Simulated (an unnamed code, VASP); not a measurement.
# Mg2Te3O8 (C2/c): VASP beside the unnamed code, part 2 of 2

Aim: how closely do two programs agree when they are given the same cell, functional and k mesh? The structure shown is the start of the unnamed-code relaxation below; VASP solves that cell, so the two are compared at the walk's first step.

VASP 6.6.1 and the unnamed code.

So far: The starting structure; the unnamed code: relaxation, PBE.

## 3. VASP: single point, PBE, start cell

Level of this step: PBE; plane waves and PAW (Mg, Te, O) (VASP).

The same cell, functional, mesh and smearing now go to VASP, with its own data sets.

Lines of VASP's logs that name or quote its potential files are left out.

INCAR

```
SYSTEM = Mg2Te3O8
PREC = Accurate
ENCUT = 520
EDIFF = 1E-06
NELM = 120
ISMEAR = -1
SIGMA = 0.01
LREAL = .FALSE.
ALGO = Normal
GGA = PE
NBANDS = 88
LORBIT = 11
LWAVE = .FALSE.
LCHARG = .FALSE.
ISIF = 2
LASPH = .TRUE.
GGA_COMPAT = .FALSE.
EFERMI = MIDGAP
KPAR = 4
```

POSCAR

```
Mg2Te3O8
1.0
    6.2991220000     -2.6095740000      0.0000000000
    6.2991220000      2.6095740000      0.0000000000
   -1.6982200000      0.0000000000     11.4586830000
Mg Te O
4 6 16
Direct
    0.4244092848      0.0398392362      0.3525079627
    0.9601607697      0.5755907211      0.1474920809
    0.5755906476      0.9601606962      0.6474921245
    0.0398392303      0.4244092789      0.8525079191
    0.8385788285      0.1614211774      0.2500000218
    0.1614211833      0.8385788343      0.7500000655
    0.0536652714      0.6744351748      0.4438373939
    0.3255648310      0.9463347345      0.0561626498
    0.9463347404      0.3255648369      0.5561626934
    0.6744351690      0.0536652655      0.9438373502
    0.7463470736      0.7273144652      0.4732760301
    0.2726854613      0.2536528529      0.0267240136
    0.2536528588      0.2726854672      0.5267240572
    0.7273144593      0.7463470677      0.9732759864
    0.7530509258      0.0181957349      0.3638897245
    0.9818041916      0.2469490007      0.1361103191
    0.2469489948      0.9818041857      0.6361102755
    0.0181957408      0.7530509317      0.8638897681
    0.9845391339      0.8548160450      0.1469177566
    0.1451838698      0.0154607809      0.3530821998
    0.0154607868      0.1451838757      0.8530822434
    0.8548160508      0.9845391397      0.6469178002
    0.1560499712      0.4447940344      0.3075171030
    0.5552059597      0.8439500229      0.1924828534
    0.8439500288      0.5552059656      0.6924828970
    0.4447940403      0.1560499771      0.8075171466
```

KPOINTS

```
Automatic mesh
0
Gamma
6 6 3
0 0 0
```

Potentials, in the order of the species: Mg, Te and O (PBE family, release 64).

Launch:

```bash
$ mpirun -np 4 vasp_std
```

Numbers of over 12 decimals in the logs are rounded to 6 here.

Output:

```text
[banner, memory and clock lines left out]
running    4 mpi-ranks, on    1 nodes
 distrk:  each k-point on    1 cores,    4 groups
 distr:  one band on    1 cores,    1 groups

 POSCAR found type information on POSCAR MgTeO
 POSCAR found :  3 types and      26 ions
|                                                                             |
|               ----> ADVICE to this user running VASP <----                  |
|                                                                             |
|     You have a (more or less) 'large supercell' and for larger cells it     |
|     might be more efficient to use real-space projection operators.         |
|     Therefore, try LREAL= Auto in the INCAR file.                           |
|     Mind: For very accurate calculation, you might also keep the            |
|     reciprocal projection scheme (i.e. LREAL=.FALSE.).                      |
|                                                                             |

 LDA part: xc-table for (Slater+PW92), standard interpolation
 POSCAR, INCAR and KPOINTS ok, starting setup
 FFT: planning ... GRIDC
 FFT: planning ... GRID_SOFT
 FFT: planning ... GRID
 WAVECAR not read
 entering main loop
       N       E                     dE             d eps       ncg     rms          rms(c)
DAV:   1     0.972085330933E+03    0.97209E+03   -0.68520E+04  5984   0.144E+03
DAV:   2    -0.840174382112E+02   -0.10561E+04   -0.10231E+04  7512   0.311E+02
DAV:   3    -0.176837568025E+03   -0.92820E+02   -0.91735E+02  6800   0.999E+01
DAV:   4    -0.178841893799E+03   -0.20043E+01   -0.19908E+01  7152   0.146E+01
DAV:   5    -0.178880901210E+03   -0.39007E-01   -0.38966E-01  7000   0.210E+00    0.663E+01
DAV:   6    -0.146226426523E+03    0.32654E+02   -0.13935E+02  6432   0.425E+01    0.345E+01
DAV:   7    -0.146545866339E+03   -0.31944E+00   -0.12969E+01  6688   0.113E+01    0.196E+01
DAV:   8    -0.146430918446E+03    0.11495E+00   -0.66940E-01  7112   0.325E+00    0.872E+00
DAV:   9    -0.146410770870E+03    0.20148E-01   -0.19704E-01  7072   0.181E+00    0.200E+00
DAV:  10    -0.146408481906E+03    0.22890E-02   -0.27472E-02  6640   0.710E-01    0.183E+00
DAV:  11    -0.146409280929E+03   -0.79902E-03   -0.10573E-02  6448   0.411E-01    0.704E-01
DAV:  12    -0.146409275503E+03    0.54254E-05   -0.97216E-04  7424   0.168E-01    0.421E-01
DAV:  13    -0.146409573442E+03   -0.29794E-03   -0.11159E-03  6136   0.112E-01    0.284E-01
DAV:  14    -0.146409656389E+03   -0.82947E-04   -0.26701E-04  7568   0.828E-02    0.294E-01
DAV:  15    -0.146409669911E+03   -0.13522E-04   -0.62355E-05  6936   0.286E-02    0.179E-01
DAV:  16    -0.146409669900E+03    0.10736E-07   -0.98477E-06  6536   0.149E-02
   1 F= -.14640967E+03 E0= -.14640967E+03  d E =0.000000E+00
```

Hardware: 4 MPI ranks of AMD EPYC 9R14 (Zen 4), shared host.

Parts of OUTCAR (step 3):

```text
ion  position               nearest neighbor table
   1  0.424  0.040  0.353-  20 2.03  24 2.03  23 2.06  15 2.13  11 2.16  13 2.26   7 3.18   7 3.20
                             3 3.43   9 3.44   8 3.47   5 3.51   2 3.60   2 3.60
   2  0.960  0.576  0.147-  19 2.03  23 2.03  24 2.06  16 2.13  12 2.16  14 2.26   8 3.18   8 3.20
                             4 3.43  10 3.44   7 3.47   5 3.51   1 3.60   1 3.60
   3  0.576  0.960  0.647-  22 2.03  26 2.03  25 2.06  17 2.13  13 2.16  11 2.26   9 3.18   9 3.20
                             1 3.43   7 3.44  10 3.47   6 3.51   4 3.60   4 3.60
   4  0.040  0.424  0.853-  21 2.03  25 2.03  26 2.06  18 2.13  14 2.16  12 2.26  10 3.18  10 3.20
                             2 3.43   8 3.44   9 3.47   6 3.51   3 3.60   3 3.60
   5  0.839  0.161  0.250-  20 1.87  19 1.87  16 2.10  15 2.10   2 3.51   1 3.51   8 3.53   7 3.53

  LATTYP: Found a base centered monoclinic cell.
 ALAT       =    12.5982440000
 B/A-ratio  =     0.4142758308
 C/A-ratio  =     0.9194805865
 COS(beta)  =    -0.1466024984

 Subroutine GETGRP returns: Found  4 space group operations
 (whereof  2 operations were pure point group operations)

The static configuration has the point symmetry S_2 .
 The point group associated with its full space group is C_2h.

 Found     34 irreducible k-points:

   k-points           NKPTS =     34   k-points in BZ     NKDIM =     34   number of bands    NBANDS=     88

   dimension x,y,z NGX =    54 NGY =   54 NGZ =   90
   dimension x,y,z NGXF=   108 NGYF=  108 NGZF=  180

   ENCUT  =  520.0 eV  38.22 Ry    6.18 a.u.  12.68 12.68 21.54*2*pi/ulx,y,z

   NELECT =     140.0000    total number of electrons

 k-points in reciprocal lattice and weights: Automatic mesh
   0.00000000  0.00000000  0.00000000       0.009
   0.16666667 -0.00000000  0.00000000       0.037
   0.33333333 -0.00000000 -0.00000000       0.037
   0.50000000 -0.00000000  0.00000000       0.019
   0.16666667  0.16666667  0.00000000       0.019
   0.33333333  0.16666667  0.00000000       0.037
   0.50000000  0.16666667  0.00000000       0.037
  -0.33333333  0.16666667  0.00000000       0.037
  -0.16666667  0.16666667  0.00000000       0.019
[...]
-0.16666667 -0.33333333  0.33333333       0.037
  -0.16666667 -0.16666667  0.33333333       0.019

 average (electrostatic) potential at core
       1 -35.0882       2 -35.0882       3 -35.0882       4 -35.0882       5 -91.2335
       6 -91.2335       7 -91.3838       8 -91.3838       9 -91.3838      10 -91.3838
      11 -70.6958      12 -70.6958      13 -70.6958      14 -70.6958      15 -70.6359
      16 -70.6359      17 -70.6359      18 -70.6359      19 -70.1575      20 -70.1575
      21 -70.1575      22 -70.1574      23 -70.1443      24 -70.1443      25 -70.1443
      26 -70.1443

 E-fermi :   5.3042

 k-point     1 :       0.0000    0.0000    0.0000
  band No.  band energies     occupation
    ...
     66       2.9212      2.00000
     67       3.1564      2.00000
     68       3.1731      2.00000
     69       3.3033      2.00000
     70       3.4922      2.00000
     71       7.4526      0.00000
     72       7.6173      0.00000
     73       7.7714      0.00000
     74       7.7979      0.00000
     75       7.9224      0.00000
    ...

 k-point     2 :       0.1667   -0.0000    0.0000
  band No.  band energies     occupation
    ...
     66       2.9497      2.00000
     67       3.1326      2.00000
     68       3.1999      2.00000
     69       3.3107      2.00000
     70       3.4414      2.00000
     71       7.5134      0.00000
     72       7.5449      0.00000
     73       7.7501      0.00000
     74       7.8120      0.00000
     75       8.0712      0.00000
    ...

 k-point     3 :       0.3333   -0.0000   -0.0000
  band No.  band energies     occupation
    ...
     66       2.9799      2.00000
     67       3.0805      2.00000
     68       3.2072      2.00000
     69       3.3295      2.00000
     70       3.3569      2.00000
     71       7.3374      0.00000
     72       7.7695      0.00000
     73       7.8440      0.00000
     74       7.8795      0.00000
     75       8.0430      0.00000
    ...

  Total       11.7534908     12.6201068     12.7310897      0.0000000      0.0000000      0.1554421
  in kB       49.9876958     53.6734210     54.1454321      0.0000000      0.0000000      0.6610964
  external PRESSURE =      52.6021830 kB  Pullay stress =       0.0000000 kB

  energy-cutoff  :      520.00
  volume of cell :      376.72
      direct lattice vectors                 reciprocal lattice vectors
     6.299122000 -2.609574000  0.000000000     0.079376142 -0.191602154  0.011763843
     6.299122000  2.609574000  0.000000000     0.079376142  0.191602154  0.011763843
    -1.698220000  0.000000000 11.458683000     0.000000000  0.000000000  0.087270064

 POSITION                                       TOTAL-FORCE (eV/Angst)
 -----------------------------------------------------------------------------------
      2.32572     -1.00356      4.03928        -0.009096     -0.009636      0.014704
      9.42341     -1.00356      1.69007         0.009096     -0.009636     -0.014704
      8.57430      1.00356      7.41941         0.009096      0.009636     -0.014704
      1.47661      1.00356      9.76862        -0.009096      0.009636      0.014704
      5.87457     -1.76709      2.86467        -0.000000      0.774349      0.000000
      5.02546      1.76709      8.59401         0.000000     -0.774349      0.000000
      3.83266      1.61994      5.08579         0.609504     -0.297615      0.603307
      7.91647      1.61995      0.64355        -0.609504     -0.297615     -0.603307
      7.06736     -1.61995      6.37289        -0.609504      0.297615     -0.603307
      2.98355     -1.61995     10.81513         0.609504      0.297615      0.603307
      8.47905     -0.04967      5.42312        -0.446827      0.359064      0.001885
      3.27009     -0.04967      0.30622         0.446827      0.359064     -0.001885
      2.42098      0.04967      6.03556         0.446827     -0.359064     -0.001885
      7.62994      0.04967     11.15246        -0.446827     -0.359064      0.001885
      4.24021     -1.91766      4.16970        -0.045138      0.441422     -0.024182
      7.50892     -1.91766      1.55964         0.045138      0.441422      0.024182
      6.65981      1.91766      7.28899         0.045138     -0.441422      0.024182
      3.39110      1.91766      9.89904        -0.045138     -0.441422     -0.024182
     11.33682     -0.33852      1.68348        -0.195080     -0.404494     -0.453518
      0.41231     -0.33852      4.04586         0.195080     -0.404494      0.453518
     -0.43680      0.33852      9.77520         0.195080      0.404494      0.453518
     10.48771      0.33852      7.41283        -0.195080      0.404494     -0.453518
      3.26256      0.75350      3.52374        -0.112190     -0.289750     -0.485048
      8.48658      0.75350      2.20560         0.112190     -0.289750      0.485048
      7.63747     -0.75350      7.93494         0.112190      0.289750      0.485048
      2.41345     -0.75350      9.25308        -0.112190      0.289750     -0.485048
 -----------------------------------------------------------------------------------
    total drift:                                0.007669     -0.000664     -0.002655

  FREE ENERGIE OF THE ION-ELECTRON SYSTEM (eV)
  ---------------------------------------------------
  free  energy   TOTEN  =      -146.4096699005 eV

  energy  without entropy=     -146.4096699005  energy(sigma->0) =     -146.40966990

 total charge
# of ion       s       p       d       tot
------------------------------------------
    1        0.134   0.155   0.067   0.356
    2        0.134   0.155   0.067   0.356
    3        0.134   0.155   0.067   0.356
    4        0.134   0.155   0.067   0.356
    5        1.404   1.577   0.280   3.261
    6        1.404   1.577   0.280   3.261
    7        1.424   1.549   0.267   3.241
    8        1.424   1.549   0.267   3.241
    9        1.424   1.549   0.267   3.241
   10        1.424   1.549   0.267   3.241
   11        1.576   3.485   0.000   5.060
   12        1.576   3.485   0.000   5.060
   13        1.576   3.485   0.000   5.060
   14        1.576   3.485   0.000   5.060
   15        1.578   3.490   0.000   5.069
   16        1.578   3.490   0.000   5.069
   17        1.578   3.490   0.000   5.069
   18        1.578   3.490   0.000   5.069
   19        1.576   3.472   0.000   5.048
   20        1.576   3.472   0.000   5.048
   21        1.576   3.472   0.000   5.048
   22        1.576   3.472   0.000   5.048
   23        1.570   3.520   0.000   5.090
   24        1.570   3.520   0.000   5.090
   25        1.570   3.520   0.000   5.090
   26        1.570   3.520   0.000   5.090
--------------------------------------------------
tot         34.237  65.844   1.898 101.978

[... 3 further parts left out ...]
```

The run ends at a pressure of 5.26 GPa, with forces up to 0.91 eV/Å.

## 4. Side by side

Known differences besides the potentials themselves: the data sets hold 232 valence electrons in the unnamed code (on its default PAW (the set named soft_2) files) and 140 in VASP; the cutoff is 420 eV in the unnamed code and 520 eV in VASP. Total energies have different zeros and are not compared.

Forces on 7 of the 26 atoms, those with the largest forces and the largest differences (eV/Å; atoms numbered as in POSCAR):

```csv
atom,"unnamed code x, y, z","VASP x, y, z"
Te5,"0.000, 0.645, 0.000","0.000, 0.774, 0.000"
Te6,"0.000, -0.645, 0.000","0.000, -0.774, 0.000"
Te7,"0.550, -0.290, 0.531","0.610, -0.298, 0.603"
Te8,"-0.550, -0.290, -0.531","-0.610, -0.298, -0.603"
Te9,"-0.550, 0.290, -0.531","-0.610, 0.298, -0.603"
Te10,"0.550, 0.290, 0.531","0.610, 0.298, 0.603"
O19,"-0.151, -0.348, -0.416","-0.195, -0.404, -0.454"
```

The forces differ by 39 meV/Å r.m.s., which is 11.2 % of the r.m.s. force of 0.350 eV/Å (both taken over all components). VASP's last cycles still show a density residual of 2e-02, so its state may not be settled.

## 5. What came out

| Property | Result |
| --- | --- |
| r.m.s. force difference (single point, PBE, start cell) | 11 % of the r.m.s. force |

What this shows: The r.m.s. force difference is 11 % of the r.m.s. force (single point, PBE, start cell), beyond the 3 % picked in this series as the mark of a large difference. The data sets hold unlike numbers of valence electrons (232 in the unnamed code and 140 in VASP), so part of the differences may come from the potentials. What causes the difference of the single point, PBE, start cell pair stays open here. Such differences can come from data sets, numerical settings and the points named under the comparisons, not from the functional's error against experiment.

[Lines on the potential files, build, host, timing and source positions are cut from VASP's logs without a mark.]

[Logs are printed without paths, hosts, clocks, repeated set-up lines and the standing remarks that a program may print on its own settings, such as how far it seeks lower states.]

[Hosts, paths, dates, database ids (printed as entryN), source tags and the programs' standing remarks are cut or masked in the printed files.]

[VASP runs that did not converge can be left out without a line of their own.]
